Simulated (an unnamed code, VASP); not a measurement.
**TiNi: VASP beside the unnamed code**

Aim: how closely do two programs agree when they are given the same cell, functional and k mesh? The cell comes out of the VASP series on this material, whose earlier steps may have relaxed, scaled or displaced it; both programs get it as it stands.

Method: plane waves, with VASP 6.6.1 beside it; relaxation of cell and atoms at LDA and relaxation of cell and atoms at RPBE, in the unnamed code.

## Step 1: The structure

It takes space group Pm-3m (No. 221, cubic). The conventional cell has a = 2.937 Å, b = 2.937 Å, c = 2.937 Å, α = 90.00°, β = 90.00°, γ = 90.00°. Ni has 8 Ti at 2.54 Å nearest. Nearest to Ti lie 8 Ni at 2.54 Å. Farther neighbours are not listed.

## Step 2: unnamed code: relaxation of cell and atoms, LDA

The unnamed code runs on its default PAW (the set named soft_2) files.

The relaxed volume is the usual yardstick between codes: its relative difference is about their pressure difference at one cell divided by the bulk modulus.

Input file input.yaml:

```yaml
crystal:
  lattice:
    - [2.9372708168, 0.0, 0.0]
    - [0.0, 2.9372708168, 0.0]
    - [0.0, 0.0, 2.9372708168]
  atoms:
    - { symbol: Ni, position: [0.0, 0.0, 0.0], spin: 1.0 }
    - { symbol: Ti, position: [0.5, 0.5, 0.5], spin: 1.0 }
hamiltonian:
  xc: lda
  pseudopotentials: { kind: paw }
magnetization:
  spin_polarized: true
kpoints:
  mp_grid: { grid: [10, 10, 10] }
scf:
  occupations: { method: methfessel_paxton, width: 0.1 }
relax:
  f_tol: 0.01
  max_steps: 60
  cell: { stress_tol: 0.05 }
output:
  forces: true
  stress: true
```

Started as:

```
$ dft run input.yaml --threads 4 --pin off --max-ram 9216MiB --backend cpu --events-out ev --progress --plain --runs-dir out
```

Numbers of over 12 decimals in the logs are rounded to 6 here.

The log of the run:

```text
Engine: dft, aarch64-unknown-linux-gnu
Pseudopotentials: kind: paw
Pseudopotential: Ni, paw, valence charge 18, recommended cutoff 420 eV (normal), Ni.paw
Pseudopotential: Ti, paw, valence charge 12, recommended cutoff 420 eV (normal), Ti.paw
Functional definition: SPW92
  exchange = slater_x
  correlation = pw_c
Crystal: 2 atoms, lattice volume = 25.341 Å³
Basis set: ecut = 420 eV, 485 PW (Γ)
Bands: 20, of which v1, the nominal top of the filled ones, is band 15 counted from 1 (14 counted from 0)
Symmetry: 48 space group operations
Space group: Pm-3m (ITA 221), of the structure as read, at distance tolerance 2.9e-5 Å
Magnetic group: BNS 221.92 (UNI 1594), of the structure as read, at distance tolerance 2.9e-5 Å
k-points: 56 of 1000
Non-local potential: Ni, projectors of the file, l = 0: 3, l = 1: 2, l = 2: 3, l = 3: 1
Non-local potential: Ti, projectors of the file, l = 0: 3, l = 1: 2, l = 2: 3, l = 3: 1
PAW form: soft (Blöchl's): semilocal exchange-correlation on the pseudo side does not see the compensation charge
PAW frozen core: Ni, regenerated for the run's functional, and the local potential with it (the file was generated under x = pbe(κ = 0.804, μ = 0.219515), c = pbe(β = 0.066725))
PAW frozen core: Ti, regenerated for the run's functional, and the local potential with it (the file was generated under x = pbe(κ = 0.804, μ = 0.219515), c = pbe(β = 0.066725))
PAW one-centre angular grid: Ni, 590 points (default); XC on 64 Gauss nodes
PAW one-centre angular grid: Ti, 590 points (default); XC on 64 Gauss nodes
Initial density: superposition of atomic densities (chi_scale 0.1, normalization cell)
Starting moments: Σ|m| = 2 μB on 2 of 2 sites
Initial wavefunctions: pseudopotential atomic-orbital guess
Functional: x = slater, c = lda
SCF iter   1: F=—  HF=-8223.847384 eV  |F-HF|=—  |Δ(HF+E_count)|=         —  Δρ=7.20e-2 (↑7.20e-2 ↓3.59e-2)  dr2=1.63e0  dr2_m=2.45e-1  M=1.333 μB ∫|m|=1.333 μB  β_m=0.30  ethr=3.10e-3  ⟨swp⟩=3.8  Hψ=8320  notcnv=0
Mixer restart at iter 1: flushing history
preconditioner: auto → none  [metal: Δε(μ)=0.010 eV  Ē_g=5.701 eV  σ=0.100 eV  W_gap=0.05  n_scr=6 (ndim 8)  ℏωp=27.6 eV  f_vac=0.000  D(μ)=2.46/eV (n_scr^D=26)  sad-step TF]
SCF iter   2: F=—  HF=-8223.262011 eV  |F-HF|=—  |Δ(HF+E_count)|=   5.85e-1  Δρ=4.15e-2 (↑4.15e-2 ↓3.68e-2)  dr2=8.38e-1  dr2_m=2.11e-1  M=1.172 μB ∫|m|=1.172 μB  β_m=0.39  ethr=3.10e-3  ⟨swp⟩=2.3  Hψ=4159  notcnv=0  defer=35
SCF iter   3: F=—  HF=-8223.695876 eV  |F-HF|=—  |Δ(HF+E_count)|=   4.34e-1  Δρ=2.99e-2 (↑2.99e-2 ↓1.74e-2)  dr2=1.15e-1  dr2_m=9.91e-2  M=1.141 μB ∫|m|=1.142 μB  β_m=0.39  ethr=2.79e-3  ⟨swp⟩=3.0  Hψ=4104  notcnv=0  defer=35
SCF iter   4: F=—  HF=-8224.252386 eV  |F-HF|=—  |Δ(HF+E_count)|=         —  Δρ=7.91e-2 (↑5.78e-2 ↓7.91e-2)  dr2=1.40e-1  dr2_m=1.07e0  M=0.149 μB ∫|m|=0.165 μB  β_m=0.39  ethr=3.83e-4  ⟨swp⟩=2.6  Hψ=4142  notcnv=0  defer=34
Mixer restart at iter 4: flushing history
SCF iter   5: F=—  HF=-8224.414260 eV  |F-HF|=—  |Δ(HF+E_count)|=   1.62e-1  Δρ=5.43e-2 (↑5.43e-2 ↓3.62e-2)  dr2=1.07e-1  dr2_m=4.58e-1  M=0.102 μB ∫|m|=0.117 μB  β_m=0.61  ethr=3.83e-4  ⟨swp⟩=2.7  Hψ=4133  notcnv=0  defer=34
SCF iter   6: F=—  HF=-8224.695480 eV  |F-HF|=—  |Δ(HF+E_count)|=   2.81e-1  Δρ=7.45e-2 (↑4.50e-2 ↓7.45e-2)  dr2=2.55e0  dr2_m=7.33e-2  M=0.065 μB ∫|m|=0.068 μB  β_m=0.34  ethr=3.56e-4  ⟨swp⟩=2.7  Hψ=5541  notcnv=0  defer=22  recentre
SCF iter   7: F=—  HF=-8224.443241 eV  |F-HF|=—  |Δ(HF+E_count)|=   2.52e-1  Δρ=1.40e-2 (↑1.26e-2 ↓1.40e-2)  dr2=1.07e-3  dr2_m=4.09e-2  M=0.041 μB ∫|m|=0.046 μB  β_m=0.46  ethr=3.56e-4  ⟨swp⟩=2.7  Hψ=5371  notcnv=0  defer=16
SCF iter   8: F=—  HF=-8224.454805 eV  |F-HF|=—  |Δ(HF+E_count)|=   1.16e-2  Δρ=1.86e-3 (↑1.47e-3 ↓1.86e-3)  dr2=1.82e-3  dr2_m=7.54e-5  M=0.003 μB ∫|m|=0.006 μB  β_m=0.57  ethr=3.58e-6  ⟨swp⟩=2.1  Hψ=4405  notcnv=0  defer=16
SCF iter   9: F=—  HF=-8224.455144 eV  |F-HF|=—  |Δ(HF+E_count)|=   3.38e-4  Δρ=3.15e-4 (↑1.58e-4 ↓3.15e-4)  dr2=1.29e-5  dr2_m=9.46e-6  M=-0.000 μB ∫|m|=0.001 μB  β_m=0.58  ethr=3.58e-6  ⟨swp⟩=2.0  Hψ=3014  notcnv=0  defer=18
SCF iter  10: F=—  HF=-8224.455144 eV  |F-HF|=—  |Δ(HF+E_count)|=   5.64e-7  Δρ=7.81e-5 (↑7.81e-5 ↓3.58e-5)  dr2=1.26e-6  dr2_m=6.56e-7  M=-0.000 μB ∫|m|=0.000 μB  β_m=0.79  ethr=4.31e-8  ⟨swp⟩=2.3  Hψ=3235  notcnv=0  defer=17
SCF iter  11: F=—  HF=-8224.449038 eV  |F-HF|=—  |Δ(HF+E_count)|=         —  Δρ=1.80e-4 (↑1.80e-4 ↓1.74e-4)  dr2=1.95e-5  dr2_m=7.26e-9  M=0.000 μB ∫|m|=0.000 μB  β_m=0.79  ethr=4.19e-9  ⟨swp⟩=2.2  Hψ=3451  notcnv=0  defer=17
Mixer restart at iter 11: flushing history
iteration 11: the input's own smearing fills from here on; a Gaussian of 0.1 eV has filled iterations ahead of it
SCF iter  12: F=—  HF=-8224.449053 eV  |F-HF|=—  |Δ(HF+E_count)|=   1.56e-5  S|Δr|=    0.00e0  Δρ=5.29e-4 (↑5.26e-4 ↓5.29e-4)  dr2=1.85e-4  dr2_m=1.46e-9  M=0.000 μB ∫|m|=0.000 μB  β_m=0.34  ethr=4.19e-9  ⟨swp⟩=3.1  Hψ=4544  notcnv=0  defer=17  recentre
SCF iter  13: F=—  HF=-8224.449040 eV  |F-HF|=—  |Δ(HF+E_count)|=   1.30e-5  S|Δr|=    0.00e0  Δρ=3.48e-4 (↑3.48e-4 ↓3.45e-4)  dr2=9.74e-5  dr2_m=3.61e-9  M=0.000 μB ∫|m|=0.000 μB  β_m=0.31  ethr=4.19e-9  ⟨swp⟩=3.0  Hψ=4490  notcnv=0  defer=17
SCF iter  14: F=—  HF=-8224.449033 eV  |F-HF|=—  |Δ(HF+E_count)|=   7.48e-6  S|Δr|=    0.00e0  Δρ=3.52e-5 (↑3.36e-5 ↓3.52e-5)  dr2=2.99e-7  dr2_m=2.05e-9  M=0.000 μB ∫|m|=0.000 μB  β_m=0.43  ethr=4.19e-9  ⟨swp⟩=2.0  Hψ=3959  notcnv=0  defer=17
SCF iter  15: F=—  HF=-8224.449033 eV  |F-HF|=—  |Δ(HF+E_count)|=   1.16e-7  S|Δr|=    0.00e0  Δρ=5.49e-6 (↑4.06e-6 ↓5.49e-6)  dr2=1.81e-8  dr2_m=3.57e-10  M=0.000 μB ∫|m|=0.000 μB  β_m=0.60  ethr=3.33e-10  ⟨swp⟩=3.6  Hψ=6277  notcnv=0
SCF iter  16: F=—  HF=-8224.449033 eV  |F-HF|=—  |Δ(HF+E_count)|=   1.10e-9  S|Δr|=    0.00e0  Δρ=2.77e-6 (↑1.77e-6 ↓2.77e-6)  dr2=3.83e-9  dr2_m=1.29e-10  M=0.000 μB ∫|m|=0.000 μB  β_m=0.75  ethr=6.03e-11  ⟨swp⟩=2.5  Hψ=4601  notcnv=0
SCF iter  17: F=-8224.449033 eV  HF=-8224.449033 eV  |F-HF|=4.91e-11  |Δ(HF+E_count)|=  2.35e-10  S|Δr|=    0.00e0  Δρ=5.31e-7 (↑5.31e-7 ↓2.76e-7)  dr2=5.06e-11  dr2_m=2.67e-11  M=0.000 μB ∫|m|=0.000 μB  ethr=1.28e-11  ⟨swp⟩=2.4  Hψ=4504  notcnv=0
WARN: the starting moments were not kept: the SCF closed with an absolute magnetisation of 6.8e-6 μB, where they sum to 2 μB in size (2 sites). That is at most 0.1 of that sum. Measured as dr2_m measures the in/out step, that magnetisation stands 2.5e-11 eV from none, at or under the dr2_threshold of 1.0e-7 eV: it is no larger than a step whose dr2_m would equal this threshold. The system may hold no moment; this SCF [...]
SCF 1 converged in 17 iterations: F = -8224.449033 eV  dr2 = 5.06e-11
  greatest PAW one-centre occupation: 1.001 electrons in one spin orbital (limit 2), on the Ni atom at site 0 (counted from 0), in its partial waves of l = 1
relax step   1: F+E_penalty+E_count = -8224.44903274 eV  Δ(F+E_penalty+E_count) = +0.000e0 eV  max|allowed force component| = 3.290e-29 eV/Å  Δτ_max = 0.0000 Å  P = +0.063 GPa  Ω = 25.341 Å³  (17 SCF iters, dr2 threshold 1.00e-7 eV, accepted)
[...]
relax step   2: F+E_penalty+E_count = -8224.44903019 eV  Δ(F+E_penalty+E_count) = +2.550e-6 eV  max|allowed force component| = 7.396e-30 eV/Å  Δτ_max = 0.0000 Å  P = +0.007 GPa  Ω = 25.349 Å³  energy of the carried Pulay correction = -4.154e-6 eV  (7 SCF iters, dr2 threshold 9.82e-9 eV, accepted)
[...]
relax step   3: F+E_penalty+E_count = -8224.44903019 eV  Δ(F+E_penalty+E_count) = -4.402e-10 eV  max|allowed force component| = 1.269e-29 eV/Å  Δτ_max = 0.0000 Å  P = +0.007 GPa  Ω = 25.349 Å³  stress off target by 6.86e-3 GPa  SCF on the basis re-selected at this cell (its energy is not comparable with the rows above)  (3 SCF iters)
basis re-selected at this cell: Δ(F+E_penalty+E_count) = -4.402e-10 eV, ΔP = +0.000 GPa vs the last step (what re-selecting the basis moved, of the pressure what is left beyond the Pulay correction that the steps carried, after the strain that the cell walked since its last selection, with what the two solves' SCF thresholds leave and, on support functions, any second-order correction that the steps lacked; it is no  [...]
SCF converged after 3 iterations
Stability not checked: this state was not tested for a lower state beside it, because cold or Methfessel-Paxton smearing, or corrected tetrahedra, fill the levels in a way that the test cannot read (fill_not_monotonic; see scf.lower_state_search)
Magnetization: -0.0000 μB (15.0000 up, 15.0000 down)
Absolute magnetization: 0.0000 μB (∫|ρ↑−ρ↓|, with the PAW one-centre terms)
Spin contamination: 0.0000 ħ² per cell (⟨S²⟩ above its minimum at these occupations)
Per-site moments (μB) at R_I (Å): [(-6.825704895270108e-7, 1.049400), (-4.3317088626825634e-6, 1.049400)]
Free energy (F): -8224.449030 eV
Harris-Foulkes:  -8224.449030 eV  (|F-HF|=1.82e-12)
Internal energy: -8224.448806 eV  (E = F + TS)
E sigma→0 (E₀):  -8224.448974 eV
Entropy (-TS):   -0.000224 eV (-0.112 meV/atom)
Fermi energy:    17.176774 eV
Step filling:    the computed levels leave a gap of 0.0000 eV = 0.0 smearing widths at the electron count; against every level under it full and every level over it empty, smearing changes F+E_penalty+E_count by -0.761 meV and its σ→0 estimate by -0.705 meV
--- Per-component energies (eV) ---
  E_band       = -422.149162
  E_kinetic    = 559.481910
  E_local      = -4468.754701  (includes V_loc(G=0)·N_el)
  E_nonlocal   = 647.461800
  E_hartree    = 1884.004829
  E_xc         = -183.300779
  E_vxc        = -233.828147  (∫ρ·V_xc dr)
  E_paw        = -2560.488957  (= ΣΔE_a)
  E_vpaw       = -694.520089  (= ΣTr[D̂ρ^β])
  E_aug_tail   = 0.000561  (compensation charges beyond the density's cutoff)
  E_ewald      = -4103.613540
  E_core_change = 0.760071  (= ΣΔE_core)
  E_smearing   = -0.000224  (= −TS)
  E_closure    = -0.000000  (closes the sum)
  Σ components = -8224.449030   (vs F -8224.449030, Δ=0.00e0)
--- Forces (eV/Å), atoms counted from 1 ---
  atom   1  Ni     0.00000000     0.00000000    -0.00000000
  atom   2  Ti    -0.00000000     0.00000000    -0.00000000
  max |Σ_I F_I| component: 2.51e-29 eV/Å
--- Stress (GPa, compression-positive) ---
        0.006860      -0.000000       0.000000
       -0.000000       0.006860      -0.000000
        0.000000      -0.000000       0.006860
  P = ⅓ Tr σ = 0.0069 GPa (0.069 kbar)
--- Relaxed structure (2 steps of the walk, 2 accepted, 1 SCFs on fresh bases) ---
  F+E_penalty+E_count = -8224.44903019 eV   max|allowed force component| = 1.269e-29 eV/Å   (the final SCF, on the basis selected at the relaxed cell)
  cell:  # Å, volume = 25.3489 Å³
    - [2.937558, 0, 0]
    - [0, 2.937558, 0]
    - [0, 0, 2.937558]
  atoms:
    - { symbol: Ni, position: [0.0, 0, 0] }
    - { symbol: Ti, position: [0.5, 0.5, 0.5] }
```

Run time: 2.9 s. Hardware: 4 threads of Arm Neoverse V2, shared host; peak memory 0.35 GiB.

(Continued in part 2 of 2.)

[Lines on the potential files, build, host, timing and source positions are cut from VASP's logs without a mark.]

[Logs are printed without paths, hosts, clocks, repeated set-up lines and the standing remarks that a program may print on its own settings, such as how far it seeks lower states.]

[Hosts, paths, dates, database ids (printed as entryN), source tags and the programs' standing remarks are cut or masked in the printed files.]
